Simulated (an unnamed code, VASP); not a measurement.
# NaI: VASP beside the unnamed code, part 2 of 2

Aim: how closely do two programs agree when they are given the same cell, functional and k mesh? The structure shown is the end of the unnamed-code relaxation below.

VASP 6.6.1 and the unnamed code.

So far: Starting point; the unnamed code: relaxation, HSE06.

**3. VASP: single point, HSE06**

Level of this step: HSE06; plane waves and PAW (Na_pv, I) (VASP).

The same cell, functional and mesh now go to VASP, with its own data sets.

Lines of VASP's logs that name or quote its potential files are left out.

The run reads the wave functions of an earlier VASP run, which isn't shown here.

Input file INCAR:

```
SYSTEM = NaI
PREC = Accurate
ENCUT = 400
EDIFF = 1E-06
NELM = 100
ISMEAR = 0
SIGMA = 0.01
LREAL = .FALSE.
ALGO = Normal
LHFCALC = .TRUE.
AEXX = 0.25
GGA = PE
HFSCREEN = 0.208
LASPH = .TRUE.
NBANDS = 13
PRECFOCK = Fast
LORBIT = 11
LWAVE = .FALSE.
LCHARG = .FALSE.
KPAR = 8
ISIF = 2
```

Input file POSCAR:

```
NaI
1.0
    0.0000000000      3.2467201550      3.2467201550
    3.2467201550      0.0000000000      3.2467201550
    3.2467201550      3.2467201550      0.0000000000
Na I
1 1
Direct
    0.0000000000      0.0000000000      0.0000000000
    0.5000000000      0.5000000000      0.5000000000
```

Input file KPOINTS:

```
Automatic mesh
0
Gamma
4 4 4
0 0 0
```

Potentials, in the order of the species: Na_pv and I (PBE family, release 64).

Launch:

```
> mpirun -np 8 vasp_std
```

Numbers of over 12 decimals in the logs are rounded to 6 here.

What it wrote:

```text
[banner, memory and clock lines left out]
running    8 mpi-ranks, on    1 nodes
 distrk:  each k-point on    1 cores,    8 groups
 distr:  one band on    1 cores,    1 groups

 POSCAR found type information on POSCAR NaI
 POSCAR found :  2 types and       2 ions
|                                                                             |
|           W    W    AA    RRRRR   N    N  II  N    N   GGGG   !!!           |
|           W    W   A  A   R    R  NN   N  II  NN   N  G    G  !!!           |
|           W    W  A    A  R    R  N N  N  II  N N  N  G       !!!           |
|           W WW W  AAAAAA  RRRRR   N  N N  II  N  N N  G  GGG   !            |
|           WW  WW  A    A  R   R   N   NN  II  N   NN  G    G                |
|           W    W  A    A  R    R  N    N  II  N    N   GGGG   !!!           |
|                                                                             |
|     For optimal performance we recommend to set                             |
|       NCORE = 2 up to number-of-cores-per-socket                            |
|     NCORE specifies how many cores store one orbital (NPAR=cpu/NCORE).      |
|     This setting can greatly improve the performance of VASP for DFT.       |
|     The default, NCORE=1 might be grossly inefficient on modern             |
|     multi-core architectures or massively parallel machines. Do your        |
|     Unfortunately you need to use the default for GW and RPA                |
|     calculations (for HF NCORE is supported but not extensively tested      |
|     yet).                                                                   |
|                                                                             |

 LDA part: xc-table for (Slater+PW92), standard interpolation
 found WAVECAR, reading the header
 POSCAR, INCAR and KPOINTS ok, starting setup
 FFT: planning ... GRIDC
 FFT: planning ... GRID_SOFT
 FFT: planning ... GRID
 reading WAVECAR
 the WAVECAR file was read successfully
 initial charge from wavefunction
 entering main loop
       N       E                     dE             d eps       ncg     rms          rms(c)
DAV:   1    -0.625410530740E+01   -0.62541E+01   -0.33745E-01   208   0.471E+00    0.349E+00
DAV:   2    -0.625589609204E+01   -0.17908E-02   -0.11390E-02   223   0.128E+00    0.225E+00
DAV:   3    -0.625539214312E+01    0.50395E-03   -0.67737E-04   243   0.399E-01    0.134E+00
DAV:   4    -0.625523433885E+01    0.15780E-03   -0.99074E-05   253   0.128E-01    0.780E-01
DAV:   5    -0.625518807799E+01    0.46261E-04   -0.23331E-05   270   0.508E-02    0.455E-01
DAV:   6    -0.625517296185E+01    0.15116E-04   -0.73181E-06   213   0.237E-02    0.265E-01
DAV:   7    -0.625516916759E+01    0.37943E-05   -0.26220E-06   223   0.126E-02    0.154E-01
DAV:   8    -0.625516828954E+01    0.87804E-06   -0.95351E-07   159   0.745E-03
   1 F= -.62551683E+01 E0= -.62551683E+01  d E =-.869436E-29
```

OUTCAR, selected parts (step 3):

```text
ion  position               nearest neighbor table
   1  0.000  0.000  0.000-
   2  0.500  0.500  0.500-

  LATTYP: Found a face centered cubic cell.
 ALAT       =     6.4934403100

 Subroutine GETGRP returns: Found 48 space group operations
 (whereof 48 operations were pure point group operations)

The static configuration has the point symmetry O_h .

 Found      8 irreducible k-points:

   k-points           NKPTS =      8   k-points in BZ     NKDIM =     64   number of bands    NBANDS=     13

   dimension x,y,z NGX =    30 NGY =   30 NGZ =   30
   dimension x,y,z NGXF=    60 NGYF=   60 NGZF=   60

   ENCUT  =  400.0 eV  29.40 Ry    5.42 a.u.   7.49  7.49  7.49*2*pi/ulx,y,z

   NELECT =      14.0000    total number of electrons

 k-points in reciprocal lattice and weights: Automatic mesh
   0.00000000  0.00000000  0.00000000       0.016
   0.25000000  0.00000000  0.00000000       0.125
   0.50000000  0.00000000  0.00000000       0.062
   0.25000000  0.25000000  0.00000000       0.094
   0.50000000  0.25000000  0.00000000       0.375
  -0.25000000  0.25000000  0.00000000       0.188
   0.50000000  0.50000000  0.00000000       0.047
  -0.25000000  0.50000000  0.25000000       0.094

  exchange ACFDT corr.  =         0.00000000  see jH, gK, PRB 81, 115126

 average (electrostatic) potential at core
       1 -41.3365       2 -89.6940

 E-fermi :   0.1066

 k-point     1 :       0.0000    0.0000    0.0000
  band No.  band energies     occupation
    ...
      3     -24.7738      2.00000
      4     -11.9037      2.00000
      5       0.0300      2.00000
      6       0.0300      2.00000
      7       0.0300      2.00000
      8       4.6552      0.00000
      9       9.0374      0.00000
     10       9.0374      0.00000
     11       9.0374      0.00000
     12      10.9613      0.00000
    ...

 k-point     2 :       0.2500    0.0000    0.0000
  band No.  band energies     occupation
    ...
      3     -24.7739      2.00000
      4     -11.7380      2.00000
      5      -1.2998      2.00000
      6      -0.1243      2.00000
      7      -0.1243      2.00000
      8       5.9494      0.00000
      9       8.5976      0.00000
     10       9.0920      0.00000
     11       9.0920      0.00000
     12      10.7307      0.00000
    ...

 k-point     3 :       0.5000    0.0000    0.0000
  band No.  band energies     occupation
    ...
      3     -24.7739      2.00000
      4     -11.5582      2.00000
      5      -2.2606      2.00000
      6      -0.2668      2.00000
      7      -0.2668      2.00000
      8       6.0940      0.00000
      9       8.5548      0.00000
     10       8.5548      0.00000
     11       9.9828      0.00000
     12      11.4776      0.00000
    ...

  Total       -0.0428081     -0.0428081     -0.0428081     -0.0000000     -0.0000000      0.0000000
  in kB       -1.0020092     -1.0020092     -1.0020092     -0.0000000     -0.0000000      0.0000000
  external PRESSURE =      -1.0020092 kB  Pullay stress =       0.0000000 kB

  energy-cutoff  :      400.00
  volume of cell :       68.45
      direct lattice vectors                 reciprocal lattice vectors
     0.000000000  3.246720155  3.246720155    -0.154001570  0.154001570  0.154001570
     3.246720155  0.000000000  3.246720155     0.154001570 -0.154001570  0.154001570
     3.246720155  3.246720155  0.000000000     0.154001570  0.154001570 -0.154001570

 POSITION                                       TOTAL-FORCE (eV/Angst)
 -----------------------------------------------------------------------------------
      0.00000      0.00000      0.00000        -0.000000      0.000000     -0.000000
      3.24672      3.24672      3.24672         0.000000     -0.000000      0.000000
 -----------------------------------------------------------------------------------
    total drift:                                0.000000      0.000001      0.000001

  FREE ENERGIE OF THE ION-ELECTRON SYSTEM (eV)
  ---------------------------------------------------
  free  energy   TOTEN  =        -6.2551682895 eV

  energy  without entropy=       -6.2551682895  energy(sigma->0) =       -6.25516829

 total charge
# of ion       s       p       d       tot
------------------------------------------
    1        0.037   5.977   0.000   6.014
    2        1.492   2.939   0.002   4.433
--------------------------------------------------
tot          1.530   8.915   0.002  10.447

[... 3 further parts left out ...]
```

The k-mesh is coarse for exact exchange; levels may shift by about 0.1 eV on a finer one.

**4. Side by side**

Known differences besides the potentials themselves: exact exchange at q = 0 is treated differently, which shows on coarse meshes; VASP keeps PBE cores, the unnamed code makes them for the functional; fixed occupations in the unnamed code, narrow Gaussian smearing in VASP; the data sets hold 26 valence electrons in the unnamed code (on its default PAW (the set named soft_2) files) and 14 in VASP; the cutoff is 420 eV in the unnamed code and 400 eV in VASP; the unnamed code's pressure holds a Pulay correction, VASP's none; VASP takes a coarser grid for exact exchange (PRECFOCK = Fast). Total energies have different zeros and are not compared.

Both answers:

```tsv
quantity	unnamed code	VASP	difference
pressure (GPa)	0.00	-0.10	+0.10
gap on the k mesh (eV)	4.648	4.625	+0.023
```

A gap on the mesh is an upper bound, since the band edges may lie between its points.

**5. Results**

| Property | Result |
| --- | --- |
| difference in gap on the k mesh (single point, HSE06) | 0.023 eV |

The difference in gap on the k mesh is 0.023 eV (single point, HSE06), within the 0.08 eV picked in this series as the mark of a large difference. The data sets hold unlike numbers of valence electrons (26 in the unnamed code and 14 in VASP), so part of the differences may come from the potentials. 1 further pair of this series is not shown here. How closely two codes agree says nothing of how well the functional describes the real material.

[Lines on the potential files, build, host, timing and source positions are cut from VASP's logs without a mark.]

[Logs are printed without paths, hosts, clocks, repeated set-up lines and the standing remarks that a program may print on its own settings, such as how far it seeks lower states.]

[Hosts, paths, dates, database ids (printed as entryN), source tags and the programs' standing remarks are cut or masked in the printed files.]

[VASP runs that did not converge can be left out without a line of their own.]
